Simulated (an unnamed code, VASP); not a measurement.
# WS2 (Tungstenite): VASP beside the unnamed code, part 2 of 2

Wanted: the spread between two codes on one cell, functional and k mesh. The cell is taken from a series of runs on this material, whose earlier steps may have relaxed, scaled, displaced or heated it; both programs get it as it stands.

VASP 6.6.1 and the unnamed code.

So far: Starting point; VASP: relaxation of cell and atoms, PBEsol.

### Step 3. The unnamed code: relaxation of cell and atoms, PBEsol

Level of this step: the unnamed code beside VASP: Kohn-Sham DFT, plane waves, PBEsol (unnamed code).

The unnamed code runs on its default PAW (the set named soft_2) files.

The same cell, functional and mesh now go to the unnamed code, which takes its cutoff from its data sets.

input.yaml reads:

```yaml
crystal:
  lattice:
    - [3.1460107679, 0.0, 0.0]
    - [-1.573005384, 2.7245252456, 0.0]
    - [0.0, 0.0, 12.6946453051]
  atoms:
    - { symbol: W, position: [0.3333333333, 0.6666666667, 0.25] }
    - { symbol: W, position: [0.6666666667, 0.3333333333, 0.75] }
    - { symbol: S, position: [0.3333333333, 0.6666666667, 0.62651196] }
    - { symbol: S, position: [0.6666666667, 0.3333333333, 0.12651196] }
    - { symbol: S, position: [0.3333333333, 0.6666666667, 0.87348804] }
    - { symbol: S, position: [0.6666666667, 0.3333333333, 0.37348804] }
kpoints:
  mp_grid: { grid: [9, 9, 2] }
hamiltonian:
  xc: pbesol
scf:
  occupations: { method: fixed }
output:
  forces: true
  stress: true
  eigenvalues: true
  write_density: true
  write_potential: true
  elf: true
  volumetric_format: npy
relax:
  adjacent_minimum: "off"
  f_tol: 0.001
  max_steps: 60
  cell: { stress_tol: 0.01 }
```

Started as:

```bash
> dft run input.yaml --threads 8 --pin off --max-ram 14336MiB --backend cpu --events-out ev --progress --plain --runs-dir out
```

Numbers of over 12 decimals in the logs are rounded to 6 here.

The program printed:

```text
Engine: dft, aarch64-unknown-linux-gnu
Pseudopotentials: kind: paw
Pseudopotential: W, paw, valence charge 14, recommended cutoff 420 eV (normal), W.paw
Pseudopotential: S, paw, valence charge 6, recommended cutoff 420 eV (normal), S.paw
Functional definition: PBEsol
  exchange = pbesol_x
  correlation = pbesol_c
Crystal: 6 atoms, lattice volume = 108.811 Å³
Basis set: ecut = 420 eV, 2107 PW (Γ), exchange–correlation on 48×48×180 points (8 copies of the dense FFT grid, shifted against one another)
Bands: 32, of which v1, the nominal top of the filled ones, is band 26 counted from 1 (25 counted from 0)
Symmetry: 24 space group operations
Space group: P63/mmc (ITA 194), of the structure as read, at distance tolerance 4.8e-5 Å
k-points: 24 of 162
Non-local potential: W, projectors of the file, l = 0: 3, l = 1: 2, l = 2: 2, l = 3: 1
Non-local potential: S, projectors of the file, l = 0: 2, l = 1: 2, l = 2: 2
PAW form: soft (Blöchl's): semilocal exchange-correlation on the pseudo side does not see the compensation charge
PAW frozen core: W, regenerated for the run's functional, and the local potential with it (the file was generated under x = pbe(κ = 0.804, μ = 0.219515), c = pbe(β = 0.066725))
PAW frozen core: S, regenerated for the run's functional, and the local potential with it (the file was generated under x = pbe(κ = 0.804, μ = 0.219515), c = pbe(β = 0.066725))
PAW one-centre angular grid: W, 590 points (default); XC on 64 Gauss nodes
PAW one-centre angular grid: S, 110 points (default); XC on 64 Gauss nodes
Initial density: superposition of atomic densities (neutral atoms: chi_scale 0, normalization atom), corrected by the library's trained network
Initial wavefunctions: pseudopotential atomic-orbital guess
Functional: x = pbesol(κ = 0.804, μ = 0.123457), c = pbesol(β = 0.046)
SCF iter   1: F=—  HF=-24058.176538 eV  |F-HF|=—  |Δ(HF+E_count)|=         —  Δρ=8.70e-3  dr2=1.52e-1  ethr=1.77e-3  ⟨swp⟩=5.0  Hψ=3091  notcnv=0  defer=65
preconditioner: auto → Resta (q_TF=auto, 2.412 Å⁻¹)  ε∞=7.4  [insulator: Δε(μ)=1.197 eV  Ē_g=8.413 eV  n_scr=26 (ndim 8)  ℏωp=21.4 eV  f_vac=0.027  ε∞_Penn≈7.4]
SCF iter   2: F=—  HF=-24058.157460 eV  |F-HF|=—  |Δ(HF+E_count)|=   1.91e-2  Δρ=3.19e-3  dr2=5.57e-3  ethr=2.91e-4  ⟨swp⟩=2.2  Hψ=1100  notcnv=0  defer=91
SCF iter   3: F=—  HF=-24058.158757 eV  |F-HF|=—  |Δ(HF+E_count)|=   1.30e-3  Δρ=1.79e-3  dr2=1.69e-3  ethr=1.07e-5  ⟨swp⟩=2.0  Hψ=1035  notcnv=0  defer=93
SCF iter   4: F=—  HF=-24058.159458 eV  |F-HF|=—  |Δ(HF+E_count)|=   7.01e-4  Δρ=6.28e-4  dr2=2.15e-4  ethr=3.26e-6  ⟨swp⟩=2.5  Hψ=1159  notcnv=0  defer=94
SCF iter   5: F=—  HF=-24058.159573 eV  |F-HF|=—  |Δ(HF+E_count)|=   1.15e-4  Δρ=1.16e-4  dr2=1.09e-5  ethr=4.14e-7  ⟨swp⟩=2.3  Hψ=1121  notcnv=0  defer=55
SCF iter   6: F=—  HF=-24058.159534 eV  |F-HF|=—  |Δ(HF+E_count)|=   3.86e-5  Δρ=1.35e-5  dr2=3.58e-7  ethr=2.09e-8  ⟨swp⟩=2.1  Hψ=1133  notcnv=0  defer=35
SCF iter   7: F=-24058.159535 eV  HF=-24058.159535 eV  |F-HF|=2.98e-9  |Δ(HF+E_count)|=   2.62e-7  Δρ=2.43e-6  dr2=7.86e-9  ethr=1.92e-10  ⟨swp⟩=16.0  Hψ=6529  notcnv=0
SCF 1 converged in 7 iterations: F = -24058.159535 eV  dr2 = 7.86e-9
  greatest PAW one-centre occupation: 1.000 electrons in one spin orbital (limit 2), on the W atom at site 1 (counted from 0), in its partial waves of l = 0
relax step   1: F+E_penalty+E_count = -24058.15953470 eV  Δ(F+E_penalty+E_count) = +0.000e0 eV  max|allowed force component| = 8.468e-5 eV/Å  Δτ_max = 0.0000 Å  P = +0.008 GPa  Ω = 108.811 Å³  (7 SCF iters, dr2 threshold 1.00e-7 eV, accepted)
Initial density: handed on by an earlier stage of this run
Initial wavefunctions: pseudopotential atomic-orbital guess (no wavefunctions were taken with the density)
iter 1 solved again at ethr=1.72e-7 eV; its pass at ethr=3.10e-3 eV (dr2=8.95e-5 eV) is discarded
SCF iter   1: F=—  HF=-24058.159571 eV  |F-HF|=—  |Δ(HF+E_count)|=         —  Δρ=2.56e-6  dr2=9.25e-9  ethr=1.72e-7  ⟨swp⟩=3.6  Hψ=5185  notcnv=0  defer=91
eigensolver tolerance schedule: the retry pair's looser diagonalisation over-reported the residual by 9666.98 of it (diagonalisation noise at 1.16 of the residual, at the tolerance the schedule requests for it); recorded, not acted on — ethr = c·dr2/N_el stays at c = 1.0e-1
preconditioner: auto → Resta (q_TF=auto, 2.412 Å⁻¹)  ε∞=7.3  [insulator: Δε(μ)=1.203 eV  Ē_g=8.479 eV  n_scr=26 (ndim 8)  ℏωp=21.4 eV  f_vac=0.021  ε∞_Penn≈7.3]
SCF iter   2: F=—  HF=-24058.159535 eV  |F-HF|=—  |Δ(HF+E_count)|=   3.63e-5  Δρ=1.35e-6  dr2=2.46e-9  ethr=1.78e-11  ⟨swp⟩=3.8  Hψ=1972  notcnv=0  defer=67
SCF iter   3: F=—  HF=-24058.159535 eV  |F-HF|=—  |Δ(HF+E_count)|=   2.62e-9  Δρ=6.75e-7  dr2=7.74e-10  ethr=4.73e-12  ⟨swp⟩=2.0  Hψ=1040  notcnv=0  defer=67
SCF iter   4: F=—  HF=-24058.159535 eV  |F-HF|=—  |Δ(HF+E_count)|=   1.20e-9  Δρ=2.10e-7  dr2=7.72e-11  ethr=1.49e-12  ⟨swp⟩=2.0  Hψ=1124  notcnv=0  defer=67
SCF iter   5: F=—  HF=-24058.159535 eV  |F-HF|=—  |Δ(HF+E_count)|=  1.82e-11  Δρ=1.06e-7  dr2=1.49e-11  ethr=1.00e-12  ⟨swp⟩=1.0  Hψ=733  notcnv=0  defer=67
SCF iter   6: F=-24058.159535 eV  HF=-24058.159535 eV  |F-HF|=0.00e0  |Δ(HF+E_count)|=    0.00e0  Δρ=1.99e-8  dr2=3.35e-13  ethr=1.00e-12  ⟨swp⟩=11.0  Hψ=4735  notcnv=0
SCF 2 converged in 6 iterations: F = -24058.159535 eV  dr2 = 3.35e-13
relax step   2: F+E_penalty+E_count = -24058.15953470 eV  Δ(F+E_penalty+E_count) = -3.041e-9 eV  max|allowed force component| = 7.007e-5 eV/Å  Δτ_max = 0.0000 Å  P = +0.009 GPa  Ω = 108.811 Å³  stress off target by 9.78e-3 GPa  SCF on the basis re-selected at this cell (its energy is not comparable with the rows above)  (6 SCF iters)
basis re-selected at this cell: Δ(F+E_penalty+E_count) = -3.041e-9 eV, ΔP = +0.000 GPa vs the last step (what re-selecting the basis moved, of the pressure what is left beyond the Pulay correction that the steps carried, after the strain that the cell walked since its last selection, with what the two solves' SCF thresholds leave and, on support functions, any second-order correction that the steps lacked; it is no m [...]
SCF converged after 6 iterations
Free energy (F): -24058.159535 eV
Harris-Foulkes:  -24058.159535 eV  (|F-HF|=0.00e0)
Internal energy: -24058.159535 eV  (E = F + TS)
E sigma→0 (E₀):  -24058.159535 eV
Fermi energy:    11.128934 eV
--- Per-component energies (eV) ---
  E_band       = -397.275069
  E_kinetic    = 1333.967402
  E_local      = -3772.329439  (includes V_loc(G=0)·N_el)
  E_nonlocal   = 120.661093
  E_hartree    = 1512.728158
  E_xc         = -917.561785
  E_vxc        = -830.185783  (∫ρ·V_xc dr)
  E_paw        = -19209.060991  (= ΣΔE_a)
  E_vpaw       = -274.844522  (= ΣTr[D̂ρ^β])
  E_aug_tail   = -0.000133  (compensation charges beyond the density's cutoff)
  E_ewald      = -3127.255221
  E_core_change = 0.691382  (= ΣΔE_core)
  E_smearing   = -0.000000  (= −TS)
  E_closure    = 0.000000  (closes the sum)
  Σ components = -24058.159535   (vs F -24058.159535, Δ=0.00e0)
--- Forces (eV/Å), atoms counted from 1 ---
  atom   1  W     -0.00000000     0.00000000     0.00000000
  atom   2  W      0.00000000    -0.00000000     0.00000000
  atom   3  S     -0.00000000     0.00000000     0.00007007
  atom   4  S      0.00000000    -0.00000000     0.00007007
  atom   5  S     -0.00000000     0.00000000    -0.00007007
  atom   6  S      0.00000000    -0.00000000    -0.00007007
  max |Σ_I F_I| component: 9.25e-18 eV/Å
--- Stress (GPa, compression-positive) ---
        0.009776       0.000000       0.000000
        0.000000       0.009776       0.000000
        0.000000       0.000000       0.006052
  P = ⅓ Tr σ = 0.0085 GPa (0.085 kbar)
--- Band table (eV; the first three rows and the last of 24) ---
  k-point 0: bands = [... 22 lower, 9.0455, 9.4883, 9.9993, 11.1289, 13.5779, 13.5779, 13.5847, 13.5847, ... 2 higher]
  k-point 1: bands = [... 22 lower, 9.0290, 9.0290, 10.7998, 10.7998, 13.5765, 13.5765, 13.5765, 13.5765, ... 2 higher]
  k-point 2: bands = [... 22 lower, 9.0417, 9.7913, 10.0125, 10.7936, 13.2049, 13.4107, 13.4944, 13.5186, ... 2 higher]
  k-point 23: bands = [... 22 lower, 8.1629, 8.1629, 10.5831, 10.5831, 12.5362, 12.5362, 13.8125, 13.8125, ... 2 higher]
--- Relaxed structure (1 steps of the walk, 1 accepted, 1 SCFs on fresh bases) ---
  F+E_penalty+E_count = -24058.15953470 eV   max|allowed force component| = 7.007e-5 eV/Å   (the final SCF, on the basis selected at the relaxed cell)
  cell:  # Å, volume = 108.8107 Å³
    - [3.146011, 2.8867568629825398e-11, 0.0]
    - [-1.573005, 2.724525, 0.0]
    - [0.0, 0.0, 12.6946453051]
  atoms:
    - { symbol: W, position: [0.333333, 0.666667, 0.250000] }
    - { symbol: W, position: [0.666667, 0.333333, 0.75] }
    - { symbol: S, position: [0.333333, 0.666667, 0.626512] }
    - { symbol: S, position: [0.666667, 0.333333, 0.126512] }
    - { symbol: S, position: [0.333333, 0.666667, 0.87348804] }
    - { symbol: S, position: [0.666667, 0.333333, 0.373488] }
```

It took 1.6 s on 8 threads of Arm Neoverse V2, shared host; peak memory 0.54 GiB.

### Step 4. Side by side

Known differences besides the potentials themselves: fixed occupations in the unnamed code, narrow Gaussian smearing in VASP; the data sets hold 52 valence electrons in the unnamed code (on its default PAW (the set named soft_2) files) and 36 in VASP; the cutoff is 420 eV in the unnamed code and 600 eV in VASP; the unnamed code makes its cores anew for this functional, VASP keeps those of its PBE data sets; the unnamed code adds a Pulay correction to the stress that steers its cell, VASP none. Total energies have different zeros and are not compared.

The two programs side by side:

```csv
quantity,unnamed code,VASP,difference
volume (Å³),108.81,108.58,+0.22 %
"edge a after relaxation, in the typed setting (Å)",3.146,3.142,+0.12 %
"edge c after relaxation, in the typed setting (Å)",12.695,12.697,-0.02 %
```

### Step 5. The unnamed code: zone-centre phonons, PBEsol

Second derivatives magnify differences that forces hide, and they need a tight electronic threshold.

The cell is taken from a series of runs on this material, whose earlier steps may have relaxed, scaled, displaced or heated it; both programs get it as it stands.

Edit input.yaml of step 3 so:

```diff
@@ -19,13 +19,6 @@
 output:
-  forces: true
-  stress: true
   eigenvalues: true
-  write_density: true
-  write_potential: true
-  elf: true
-  volumetric_format: npy
-relax:
-  adjacent_minimum: "off"
-  f_tol: 0.001
-  max_steps: 60
-  cell: { stress_tol: 0.01 }
+phonons:
+  method: dfpt
+  dielectric: true
+  rigid_motions: translations
```

The program printed:

```text
[...]
Crystal: 6 atoms, lattice volume = 108.811 Å³
Basis set: ecut = 420 eV, 2107 PW (Γ), exchange–correlation on 48×48×180 points (8 copies of the dense FFT grid, shifted against one another)
Bands: 32, of which v1, the nominal top of the filled ones, is band 26 counted from 1 (25 counted from 0)
Symmetry: 24 space group operations
k-points: 50 of 162 (irreducible under 2 space group operations, time reversal used)
[...]
ω (cm⁻¹)  modes    IR ((D/Å)²/amu)
[...]
optical modes at Γ + LO–TO along q̂ = [0.0000, 1.0000, 0.0000]:
      ω (cm⁻¹)  modes    IR ((D/Å)²/amu)
[...]
optical modes at Γ + LO–TO along q̂ = [0.0000, 0.0000, 1.0000]:
      ω (cm⁻¹)  modes    IR ((D/Å)²/amu)
[...]
414.89      1             0.0000
        415.97      1             0.0000
        435.71      1             0.1855
        436.39      1             0.0000
[key lines of the parts left out:]
SCF converged after 9 iterations
Free energy (F): -24058.159535 eV
Fermi energy:    11.128933 eV
```

The job ended after 36 s (8 threads of Arm Neoverse V2, shared host; peak memory 1.1 GiB).

### Step 6. VASP: zone-centre phonons, PBEsol

The same cell, functional and mesh now go to VASP, with its own data sets.

INCAR reads:

```
SYSTEM = WS2
PREC = Accurate
ENCUT = 600
EDIFF = 1E-08
NELM = 120
ISMEAR = 0
SIGMA = 0.01
LREAL = .FALSE.
ALGO = Normal
GGA = PS
NBANDS = 24
LASPH = .TRUE.
LORBIT = 11
LWAVE = .FALSE.
LCHARG = .FALSE.
ISIF = 2
IBRION = 8
LEPSILON = .TRUE.
GGA_COMPAT = .FALSE.
EFERMI = MIDGAP
KPAR = 2
```

POSCAR reads:

```
WS2
1.0
    3.1460107679      0.0000000000      0.0000000000
   -1.5730053840      2.7245252456      0.0000000000
    0.0000000000      0.0000000000     12.6946453051
W S
2 4
Direct
    0.3333333334      0.6666666668      0.2500000000
    0.6666666668      0.3333333334      0.7500000000
    0.3333333334      0.6666666668      0.6265119600
    0.6666666668      0.3333333334      0.1265119600
    0.3333333334      0.6666666668      0.8734880400
    0.6666666668      0.3333333334      0.3734880400
```

KPOINTS reads:

```
Automatic mesh
0
Gamma
9 9 2
0 0 0
```

The projector-augmented-wave data sets are W and S (PBE family, release 64).

Started as:

```bash
> mpirun -np 2 vasp_std
```

The program printed:

```text
[banner, memory and clock lines left out]
running    2 mpi-ranks, on    1 nodes
[...]
[... a notice as in an earlier step ...]

 LDA part: xc-table for (Slater+PW92), standard interpolation
 POSCAR, INCAR and KPOINTS ok, starting setup
[...]
entering main loop
       N       E                     dE             d eps       ncg     rms          rms(c)
DAV:   1     0.212690281193E+03    0.21269E+03   -0.17777E+04  1152   0.149E+03
DAV:   2    -0.348512897643E+02   -0.24754E+03   -0.23860E+03  1528   0.306E+02
DAV:   3    -0.529107804318E+02   -0.18059E+02   -0.17904E+02  1536   0.784E+01
DAV:   4    -0.533265506731E+02   -0.41577E+00   -0.41468E+00  1632   0.129E+01
[...]
DAV:  16    -0.506721508185E+02   -0.70678E-07   -0.69115E-08  1472   0.138E-03    0.987E-04
DAV:  17    -0.506721508047E+02    0.13827E-07   -0.27446E-08  1296   0.893E-04    0.700E-04
DAV:  18    -0.506721508026E+02    0.21546E-08   -0.30807E-09   944   0.472E-04
   1 F= -.50672151E+02 E0= -.50672151E+02  d E =0.000000E+00
[...]
RMM:  15    -0.926808808867E-01    0.12758E-08   -0.58906E-07  5594   0.282E-05    0.805E-08
 first order change of Fermi-energy   0.25578E-04
 force on displaced ion       3 direction 1 : -10.772  -0.000  -0.000
 Born effective charge ion    3 direction 1 :   0.336  -0.000  -0.000
 Linear response progress:
  Degree of freedom:   4/  4
       N       E                     dE             d eps       ncg     rms          rms(c)
RMM:   1    -0.155305971659E+00   -0.15531E+00    0.99044E-03  2659   0.177E+00
RMM:   2    -0.150010206688E+00    0.52958E-02   -0.39461E-03  1894   0.363E-01    0.353E-01
RMM:   3    -0.149935014660E+00    0.75192E-04   -0.52773E-04  1978   0.107E-01    0.260E-01
RMM:   4    -0.150070916046E+00   -0.13590E-03   -0.21276E-04  1989   0.565E-02    0.301E-02
[...]
RMM:  22    -0.150084773806E+00    0.50918E-09   -0.12689E-06  1540   0.274E-05    0.161E-07
RMM:  23    -0.150084773554E+00    0.25161E-09   -0.12605E-06  1538   0.273E-05    0.178E-07
RMM:  24    -0.150084773937E+00   -0.38283E-09   -0.12682E-06  1520   0.273E-05    0.176E-07
 first order change of Fermi-energy   0.79462E+00
 force on displaced ion       3 direction 3 :   0.000  -0.000 -18.826
 Born effective charge ion    3 direction 3 :   0.000   0.000   0.202
 Born effective charges drift removed
 Linear response finished
```

OUTCAR, selected parts (step 6):

```text
  Total       -0.2639316     -0.2639316     -0.1311590      0.0000000      0.0000000      0.0000000
  in kB       -3.8862469     -3.8862469     -1.9312431      0.0000000      0.0000000      0.0000000
  external PRESSURE =      -3.2345790 kB  Pullay stress =       0.0000000 kB

 POSITION                                       TOTAL-FORCE (eV/Angst)
[...]
2    -0.00000     0.33810     0.00000
    3     0.00000     0.00000     0.20420

 MACROSCOPIC STATIC DIELECTRIC TENSOR IONIC CONTRIBUTION
 ------------------------------------------------------
           0.068469    -0.000000    -0.000000
          -0.000000     0.068469     0.000000
          -0.000000     0.000000     0.016583
 ------------------------------------------------------

[... 1 part as in an earlier step ...]

[... 1 further part left out ...]
```

### Step 7. Side by side

What differs besides the data sets and the points named for the pairs above, as far as they apply: VASP's response is taken on the typed mesh, the unnamed code refines its own for the field response alone; the data sets hold 52 valence electrons in the unnamed code (on its default PAW (the set named soft_2) files) and 36 in VASP. Total energies have different zeros and are not compared.

The two programs side by side:

| quantity | unnamed code | VASP | difference |
| --- | --- | --- | --- |
| ε∞ xx | 13.44 | 13.46 | -0.17 % |
| ε∞ yy | 13.44 | 13.46 | -0.17 % |
| ε∞ zz | 5.56 | 5.56 | -0.11 % |
| Born charge of W1 (mean of the diagonal) (e) | -0.58 | -0.59 | 0.00 |
| Born charge of S3 (mean of the diagonal) (e) | 0.29 | 0.29 | 0.00 |
| optical mode 1 to 2 (cm⁻¹) | 19.6 | 19.6 | 0.0 |
| optical mode 3 (cm⁻¹) | 26.3 | 26.8 | -0.4 |
| optical mode 4 to 5 (cm⁻¹) | 294.3 | 296.4 | -0.72 % |
| optical mode 6 to 7 (cm⁻¹) | 295.5 | 298.0 | -0.83 % |
| optical mode 8 to 9 (cm⁻¹) | 354.1 | 356.4 | -0.64 % |
| optical mode 10 to 11 (cm⁻¹) | 354.3 | 356.6 | -0.65 % |
| optical mode 12 (cm⁻¹) | 414.9 | 419.7 | -1.15 % |
| optical mode 13 (cm⁻¹) | 416.0 | 420.4 | -1.05 % |
| optical mode 14 (cm⁻¹) | 435.0 | 437.4 | -0.56 % |
| optical mode 15 (cm⁻¹) | 436.4 | 439.3 | -0.66 % |

Modes are paired by rising frequency, not by their patterns, so a pair may set unlike modes beside each other; they are those without the splitting of longitudinal modes.

### Step 8. Outcome

```yaml
difference_in_volume_relaxation_of_cell_and_atoms_pbesol: 0.22 %
r_m_s_difference_of_the_optical_zone_centre_modes_each_program_s_sorted_by_frequency_zone_centre_phonons_pbesol: 2.6 cm⁻¹
difference_in_optical_mode_12_zone_centre_phonons_pbesol: -1.1 %
```

**Reading.** The difference in volume is 0.22 % (relaxation of cell and atoms, PBEsol), within the 1.2 % picked in this series as the mark of a large difference, as far as the stopping tolerances let one tell. The data sets hold unlike numbers of valence electrons (52 in the unnamed code and 36 in VASP), so part of the differences may come from the potentials. Among the rows given in per cent, the largest difference of the zone-centre phonons, PBEsol pair is in optical mode 12, -1.1 %. Such differences can come from data sets, numerical settings and the points named under the comparisons, not from the functional's error against experiment.

[Lines on the potential files, build, host, timing and source positions are cut from VASP's logs without a mark.]

[Logs are printed without paths, hosts, clocks, repeated set-up lines and the standing remarks that a program may print on its own settings, such as how far it seeks lower states.]

[Hosts, paths, dates, database ids (printed as entryN), source tags and the programs' standing remarks are cut or masked in the printed files.]

[VASP runs that did not converge can be left out without a line of their own.]
